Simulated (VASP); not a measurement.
# Mo17S35 (a cell with a defect) in VASP: single point with PBE

Aim: the single point of Mo17S35 (a cell with a defect) with PBE.

Program: VASP 6.6.1. These are calculated values, not measurements. Logs are shortened: lines on timing, memory, paths and dates and some standing lists are left out, and cuts for length are marked.

### 1 The cell of the first run

The cell holds a defect, 52 atoms: a = 9.367 Å, b = 9.367 Å, c = 12.083 Å, α = 90.00°, β = 90.00°, γ = 120.00°.

### 2 Single point, PBE, collinear spin

The input, INCAR:

```
ALGO     = Normal         # electronic algorithm
EDIFF    = 1E-6           # SCF threshold, eV
ENCUT    = 400            # plane-wave cutoff, eV
GGA      = PE             # functional
GGA_COMPAT= F            
ISIF     = 2              # what is computed and relaxed
ISMEAR   = -1             # smearing method
ISPIN    = 2              # spin polarisation
LASPH    = T              # aspherical terms in the spheres
LCHARG   = F              # write CHGCAR
LMAXMIX  = 4              # l up to which the mixer works
LORBIT   = 11             # projections on sites
LREAL    = Auto         
LWAVE    = F              # write WAVECAR
MAGMOM   = 0 0.2 0.01 -0.02 0.02 0.02 0 0 -0.01 0 0.02 0 0.05 0 0.06 0.01 0.15 0.01 0 0.01 0 0 0.01 0 0 0 0 0 0.01 0 0.01 0 0.21 0 0.31 0 0.1 0 0.21 0 0.02 0 0.01 0 0.01 0 0 0 0.01 0 0 0 # initial moments
NBANDS   = 260            # bands
NELM     = 200            # most SCF steps
NUPDOWN  = 2.0            # fixed moment
PREC     = Accurate       # precision mode
SIGMA    = 0.01           # smearing width, eV
```

The input, KPOINTS:

```
k-points
0
Gamma
  1 1 1
```

The input, POSCAR:

```
Mo17S35
1.0
    9.3669867963      0.0000000847      0.0000000000
   -4.6834934715      8.1120484801      0.0000000000
    0.0000000000      0.0000000000     12.0827026882
Mo S
17 35
Direct
    0.2196069429      0.1125597158      0.2506889301
    0.1020951503      0.2154872444      0.7527306893
    0.2194600047      0.4457317310      0.2503698603
    0.1103312099      0.5501204212      0.7508457287
    0.2195653592      0.7789450393      0.2504718091
    0.1141220143      0.8879034534      0.7484361232
    0.5526019562      0.1123358721      0.2505696885
    0.4457494262      0.2249218371      0.7498014949
    0.5526822872      0.4458721014      0.2504003770
    0.5524948816      0.7787923746      0.2504486846
    0.4491534103      0.8837276001      0.7522356156
    0.8861596215      0.1122749434      0.2506126098
    0.7808032357      0.2214644497      0.7496894361
    0.8860095471      0.4456658241      0.2504854002
    0.7789606596      0.5558617497      0.7498693111
    0.8860165412      0.7787952625      0.2507276173
    0.7783638438      0.8883975418      0.7499010544
    0.2208084733      0.1165258749      0.6191444789
    0.1089878270      0.2235405199      0.3812363236
    0.2237868683      0.1109910429      0.8798037873
    0.1090382520      0.2232491463      0.1196402244
    0.1087224190      0.5562466853      0.3812929519
    0.2666817221      0.4591866229      0.8372992226
    0.1087248162      0.5562114651      0.1195530260
    0.2231559080      0.7683086746      0.6201973924
    0.1089779089      0.8895609633      0.3813696909
    0.2237753003      0.7736349026      0.8797267159
    0.1087319738      0.8896273477      0.1199707592
    0.5549686530      0.1090684952      0.6211405606
    0.4424330136      0.2235419009      0.3815996148
    0.5575485252      0.1126381156      0.8800740752
    0.4421148549      0.2234579321      0.1197044125
    0.5420858414      0.4516641648      0.6290265950
    0.4414345422      0.5558973837      0.3812273779
    0.5601509264      0.4483486940      0.8815878835
    0.4416908389      0.5563075818      0.1195425725
    0.5464565915      0.7575446353      0.6274897826
    0.4420786208      0.8893802280      0.3814892381
    0.5626676798      0.7809074997      0.8826793866
    0.4422561693      0.8898343118      0.1195590141
    0.8900587688      0.1128369680      0.6165983608
    0.7752116220      0.2230187873      0.3811930440
    0.8925686793      0.1120907266      0.8838554696
    0.7755340186      0.2229966547      0.1199471951
    0.8904132610      0.4418686855      0.6186601617
    0.7748801011      0.5559834831      0.3815391921
    0.8939229893      0.4460059441      0.8791567211
    0.7753356793      0.5564855469      0.1196354824
    0.8891763354      0.7775689835      0.6188811845
    0.7748911700      0.8892630539      0.3814376566
    0.8923833625      0.7788320025      0.8791463599
    0.7755065940      0.8896065126      0.1197979809
```

Potentials or basis: VASP PAW PBE potentials, release 64 (Mo_sv, S).

On the command line:

```
cat potpaw_PBE.64/Mo_sv/POTCAR potpaw_PBE.64/S/POTCAR > POTCAR
mpirun -np 1 vasp_gam > vasp.out
```

OUTCAR:

```text
EDIFF = 1E-6
   ENCUT = 400
   GGA = PE
   ISIF = 2
   ISMEAR = -1
   ISPIN = 2
   LASPH = T
   LORBIT = 11
   LREAL = Auto
   NELM = 200
   NUPDOWN = 2.0
   PREC = Accurate

 ion  position               nearest neighbor table
   1  0.220  0.113  0.251-  19 2.39  21 2.39  32 2.40  28 2.40  26 2.40  30 2.40   7 3.12   9 3.12
                             3 3.12  12 3.12   5 3.12  16 3.13
   2  0.102  0.215  0.753-  23 2.26  43 2.32  41 2.38  20 2.39  18 2.39  13 3.04  17 3.05   4 3.10
                             6 3.13   8 3.18
   3  0.219  0.446  0.250-  24 2.39  22 2.39  34 2.40  36 2.40  19 2.40  21 2.40  10 3.12   9 3.12
                             5 3.12   1 3.12  12 3.12  14 3.12
   4  0.110  0.550  0.751-  23 2.28  47 2.34  25 2.37  27 2.39  45 2.39  13 3.08   2 3.10  15 3.13
                             6 3.15  11 3.15
   5  0.220  0.779  0.250-  28 2.39  26 2.39  22 2.40  38 2.40  40 2.40  24 2.40  10 3.12   3 3.12
                             7 3.12  14 3.12  16 3.12   1 3.12
   6  0.114  0.888  0.748-  51 2.39  49 2.40  20 2.41  27 2.41  25 2.42  18 2.43  15 3.12   2 3.13
                             8 3.13   4 3.15  17 3.15  11 3.16
   7  0.553  0.112  0.251-  30 2.39  32 2.39  42 2.40  44 2.40  40 2.40  38 2.40   1 3.12   5 3.12
                            14 3.12  10 3.12   9 3.12  12 3.12
   8  0.446  0.225  0.750-  33 2.35  20 2.39  29 2.40  31 2.40  35 2.41  18 2.41  15 3.11   6 3.13
                            13 3.15   2 3.18  11 3.21
   9  0.553  0.446  0.250-  34 2.39  36 2.39  32 2.40  48 2.40  46 2.40  30 2.40  10 3.12  16 3.12
[... 38 lines left out ...]
  39  0.563  0.781  0.883-  11 2.36  17 2.37
  40  0.442  0.890  0.120-  10 2.39   7 2.40   5 2.40
  41  0.890  0.113  0.617-   2 2.38  13 2.39  17 2.43
  42  0.775  0.223  0.381-  12 2.39   7 2.40  14 2.40
  43  0.893  0.112  0.884-   2 2.32  13 2.42  17 2.43
  44  0.776  0.223  0.120-  12 2.39  14 2.40   7 2.40
  45  0.890  0.442  0.619-  13 2.39   4 2.39  15 2.42
  46  0.775  0.556  0.382-  14 2.39   9 2.40  16 2.40
  47  0.894  0.446  0.879-   4 2.34  13 2.40  15 2.40
  48  0.775  0.556  0.120-  14 2.39   9 2.40  16 2.40
  49  0.889  0.778  0.619-  17 2.40  15 2.40   6 2.40
  50  0.775  0.889  0.381-  16 2.39  10 2.40  12 2.40
  51  0.892  0.779  0.879-  15 2.39  17 2.39   6 2.39
  52  0.776  0.890  0.120-  16 2.39  12 2.40  10 2.40

  LATTYP: Found a hexagonal cell.
 ALAT       =     9.3669867963
 C/A-ratio  =     1.2899241721

  Lattice vectors:

 A1 = (   9.3669867963,   0.0000000847,   0.0000000000)
 A2 = (  -4.6834934715,   8.1120484801,   0.0000000000)
 A3 = (   0.0000000000,   0.0000000000,  12.0827026882)

Analysis of symmetry for initial positions (statically):
=====================================================================
 Subroutine PRICEL returns:
 Original cell was already a primitive cell.

 Routine SETGRP: Setting up the symmetry group for a
 hexagonal supercell.

 Subroutine GETGRP returns: Found  1 space group operations
 (whereof  1 operations were pure point group operations)
 out of a pool of 24 trial point group operations.

The static configuration has the point symmetry C_1 .

Analysis of symmetry for dynamics (positions and initial velocities):
=====================================================================
 Subroutine PRICEL returns:
 Original cell was already a primitive cell.

 Routine SETGRP: Setting up the symmetry group for a
 hexagonal supercell.

 Subroutine GETGRP returns: Found  1 space group operations
 (whereof  1 operations were pure point group operations)
 out of a pool of 24 trial point group operations.

The dynamic configuration has the point symmetry C_1 .

Analysis of structural, dynamic, and magnetic symmetry:
=====================================================================
 Subroutine PRICEL returns:
 Original cell was already a primitive cell.

 Routine SETGRP: Setting up the symmetry group for a
 hexagonal supercell.
[... 177 lines left out ...]
   LSORBIT =      F    spin-orbit coupling
   LASPH  =      T    aspherical Exc in radial PAW
   ENCUT  =  400.0 eV  29.40 Ry    5.42 a.u.  15.28 15.28 19.70*2*pi/ulx,y,z
   NELM   =    200;   NELMIN=  2; NELMDL= -5     # of ELM steps
   EDIFF  = 0.1E-05   stopping-criterion for ELM
   LREAL  =      T    real-space projection
   EDIFFG = 0.1E-04   stopping-criterion for IOM
   NSW    =      0    number of steps for IOM
   IBRION =     -1    ionic relax: 0-MD 1-quasi-New 2-CG
   NFREE  =      0    steps in history (QN), initial steepest desc. (CG)
   ISIF   =      2    stress and relaxation
   ISYM   =      2    0-nonsym 1-usesym 2-fastsym
   POTIM  = 0.5000    time-step for ionic-motion
   TEBEG  =    0.0;   TEEND  =   0.0 temperature during run
   PSTRESS=    0.0 pullay stress
   NELECT =     448.0000    total number of electrons
   NUPDOWN=       2.0000    fix difference up-down
   EMIN   =  10.00;   EMAX   =-10.00  energy-range for DOS
   EFERMI =   0.00;   METHOD = LEGACY
   ISMEAR =    -1;   SIGMA  =   0.01  broadening in eV -4-tet -1-fermi 0-gaus
   EFERMI_NEDOS =   21; number of points for ismear=-14 and -15
   IALGO  =     38    algorithm
   IMIX   =      4    mixing-type and parameters
     AMIX     =   0.40;   BMIX     =  1.00
     AMIX_MAG =   1.60;   BMIX_MAG =  1.00
  volume/ion in A,a.u.               =      17.66       119.15
  Fermi-wavevector in a.u.,A,eV,Ry     =   1.288851  2.435575 22.601134  1.661136
  Thomas-Fermi vector in A             =   2.420779
   LORBIT       =     11    0 simple, 1 ext, 2 COOP (PROOUT), +10 PAW based schemes
   GGA     = PE    functional components
   LHFCALC =     F    Hartree Fock is set to
   AEXX    =    0.0000 exact exchange contribution
   IVDW    =     0    specifies the selected vdW correction
   LEPSILON=     F    determine dielectric tensor
   LRPA    =     F    only Hartree local field effects (RPA)
 spin polarized calculation
  energy-cutoff  :      400.00
  volume of cell :      918.11
 maximum number of plane-waves:      8324
 NGX is ok and might be reduce to    64
   NGX = 31   NGY = 31   NGZ = 39

 number of electron     448.0000057 magnetization       2.0000004

 Free energy of the ion-electron system (eV)
  ---------------------------------------------------
  ext. energy  EPLUGINS =         0.00000000
  ---------------------------------------------------
  free energy    TOTEN  =      -368.48001838 eV

  energy without entropy =     -368.47925041  energy(sigma->0) =     -368.47963440

 E-fermi :   7.6103     XC(G=0): -10.8744

 val. band max:        7.7359124590   @ k =   0.0000   0.0000   0.0000
 cond. band min:       7.7359805524   @ k =   0.0000   0.0000   0.0000
 fundamental gap:      0.0000680934
 Fermi energy:         7.7864746392

 spin component 1

 k-point     1 :       0.0000    0.0000    0.0000
  band No.  band energies     occupation
      1     -53.8072      1.00000
      2     -53.7811      1.00000
      3     -53.7802      1.00000
      4     -53.7763      1.00000
      5     -53.7709      1.00000
      6     -53.7643      1.00000
[... 228 lines left out ...]
    235       9.1021      0.00000
    236       9.1050      0.00000
 Fermi energy:         7.6102517204

 spin component 2

 k-point     1 :       0.0000    0.0000    0.0000
  band No.  band energies     occupation
      1     -53.8039      1.00000
      2     -53.7772      1.00000
      3     -53.7723      1.00000
      4     -53.7671      1.00000
      5     -53.7641      1.00000
      6     -53.7623      1.00000
[... 228 lines left out ...]
    235       9.1217      0.00000
    236       9.1419      0.00000
 [bands above 236 left out]

------------------------ aborting loop because EDIFF is reached ----------------------------------------

  FORCE on cell =-STRESS in cart. coord.  units (eV):
  Direction    XX          YY          ZZ          XY          YZ          ZX
  --------------------------------------------------------------------------------------
  -------------------------------------------------------------------------------------
  Total       33.3656589     32.0942002     10.8725127      2.3103597     -0.6555184     -1.3213941
  in kB       58.2258385     56.0070376     18.9734353      4.0317690     -1.1439339     -2.3059421
  external PRESSURE =      44.4021038 kB  Pullay stress =       0.0000000 kB

 VOLUME and BASIS-vectors are now :
 -----------------------------------------------------------------------------
  energy-cutoff  :      400.00
  volume of cell :      918.11
      direct lattice vectors                 reciprocal lattice vectors
     9.366986796  0.000000085  0.000000000     0.106757917  0.061636713  0.000000000
    -4.683493472  8.112048480  0.000000000    -0.000000001  0.123273424  0.000000000
     0.000000000  0.000000000 12.082702688     0.000000000  0.000000000  0.082762940

 POSITION                                       TOTAL-FORCE (eV/Angst)
 -----------------------------------------------------------------------------------
      1.52988      0.91309      3.02900         0.146444     -0.042376     -0.039674
     -0.05291      1.74804      9.09502         0.530595      0.271801      0.022913
     -0.03190      3.61580      3.02514         0.132140     -0.071060     -0.007439
     -1.54301      4.46260      9.07225         0.010026      0.267433      0.253718
     -1.59152      6.31884      3.02638         0.158878     -0.107107     -0.024497
     -3.08951      7.20272      9.04313        -0.404151     -0.323819     -0.048152
[... 44 lines left out ...]
      4.71129      6.31792     10.62246         0.190200     -0.043723     -0.417764
      3.09769      7.21653      1.44748        -0.092958      0.042403      0.422574
 -----------------------------------------------------------------------------------
    total drift:                                0.001132     -0.002270     -0.002970

  FREE ENERGIE OF THE ION-ELECTRON SYSTEM (eV)
  ---------------------------------------------------
  free  energy   TOTEN  =      -368.4800183831 eV

  energy  without entropy=     -368.4792504092  energy(sigma->0) =     -368.47963440

 total charge

# of ion       s       p       d       tot
------------------------------------------
    1        2.291   6.227   3.993  12.510
    2        2.307   6.221   4.004  12.531
    3        2.292   6.228   4.000  12.519
    4        2.303   6.215   3.973  12.490
    5        2.291   6.227   3.996  12.514
    6        2.285   6.219   3.991  12.496
[... 44 lines left out ...]
   51        1.366   2.339   0.000   3.705
   52        1.368   2.338   0.000   3.706
--------------------------------------------------
tot         86.884 187.427  67.760 342.072

 magnetization (x)

# of ion       s       p       d       tot
------------------------------------------
    1        0.000   0.000   0.004   0.004
    2        0.003   0.005   0.235   0.243
    3        0.000   0.000   0.009   0.009
    4       -0.001   0.000  -0.031  -0.031
    5        0.000   0.000   0.021   0.022
    6       -0.000  -0.000   0.021   0.021
[... 44 lines left out ...]
   51       -0.000  -0.000   0.000  -0.001
   52        0.001   0.001   0.000   0.003
--------------------------------------------------
tot          0.049   0.813   0.595   1.457
```

Wall time 27 min (1 thread of Intel Xeon 8259CL, shared host); peak memory 0.95 GiB.

What came out:

| Item | Value |
| --- | --- |
| Free energy | -368.4800 eV |
| Pressure | 4.4 GPa |
| Largest force | 0.745 eV/Å |
| Net moment | 2.00 μB per cell |
| Site moments | Mo +0.00, +0.24, +0.01, -0.03, +0.02, -0.01, -0.00, +0.06, +0.08, +0.19 (each value once); S +0.01, +0.00, -0.00, +0.19, +0.27, +0.09 (each value once) μB |
| Valence electrons inside the program's atomic spheres | Mo 12.51, 12.53, 12.52, 12.49, 12.50, 12.48, 12.47 (each value once); S 3.71, 3.70, 3.69, 3.67, 3.66 (each value once) |

Forces in eV/Å, atoms in the order of the input:
```
Mo   0.146 -0.042 -0.040
Mo   0.531  0.272  0.023
Mo   0.132 -0.071 -0.007
Mo   0.010  0.267  0.254
Mo   0.159 -0.107 -0.024
Mo  -0.404 -0.324 -0.048
Mo   0.183 -0.097 -0.030
Mo  -0.224 -0.312  0.150
Mo   0.099 -0.079 -0.018
Mo   0.143 -0.092 -0.035
Mo  -0.731  0.144 -0.014
Mo   0.094 -0.086 -0.004
Mo   0.019  0.157 -0.116
Mo   0.150 -0.077  0.000
Mo   0.053  0.193  0.010
Mo   0.139 -0.078  0.007
Mo  -0.054  0.377 -0.132
S    0.218  0.068  0.327
S   -0.060  0.085 -0.321
S   -0.025  0.112 -0.426
S   -0.067  0.092  0.343
S   -0.032  0.006 -0.347
S   -0.589 -0.119  0.227
S   -0.034  0.011  0.336
S    0.176  0.103  0.314
S   -0.068  0.030 -0.401
S    0.139 -0.088 -0.518
S   -0.046  0.035  0.405
S    0.232  0.019  0.381
S   -0.080  0.068 -0.384
S    0.046 -0.042 -0.256
S   -0.061  0.020  0.399
S    0.236 -0.011  0.067
S   -0.090  0.040 -0.316
S    0.160 -0.020 -0.385
S   -0.114 -0.001  0.339
S    0.217  0.099  0.329
S   -0.035  0.037 -0.395
S    0.100 -0.161 -0.281
S   -0.069  0.030  0.403
S   -0.158 -0.117  0.427
S   -0.038  0.052 -0.413
S   -0.231 -0.292 -0.463
S   -0.072  0.044  0.355
S    0.009 -0.124  0.358
S   -0.068  0.014 -0.383
S   -0.094 -0.041 -0.267
S   -0.043  0.009  0.389
S    0.101 -0.051  0.571
S   -0.103  0.049 -0.393
S    0.190 -0.044 -0.418
S   -0.093  0.042  0.423
```

Caveat: the k points lie up to 0.77 Å⁻¹ apart; the total moment is fixed, so each spin has its own Fermi level.
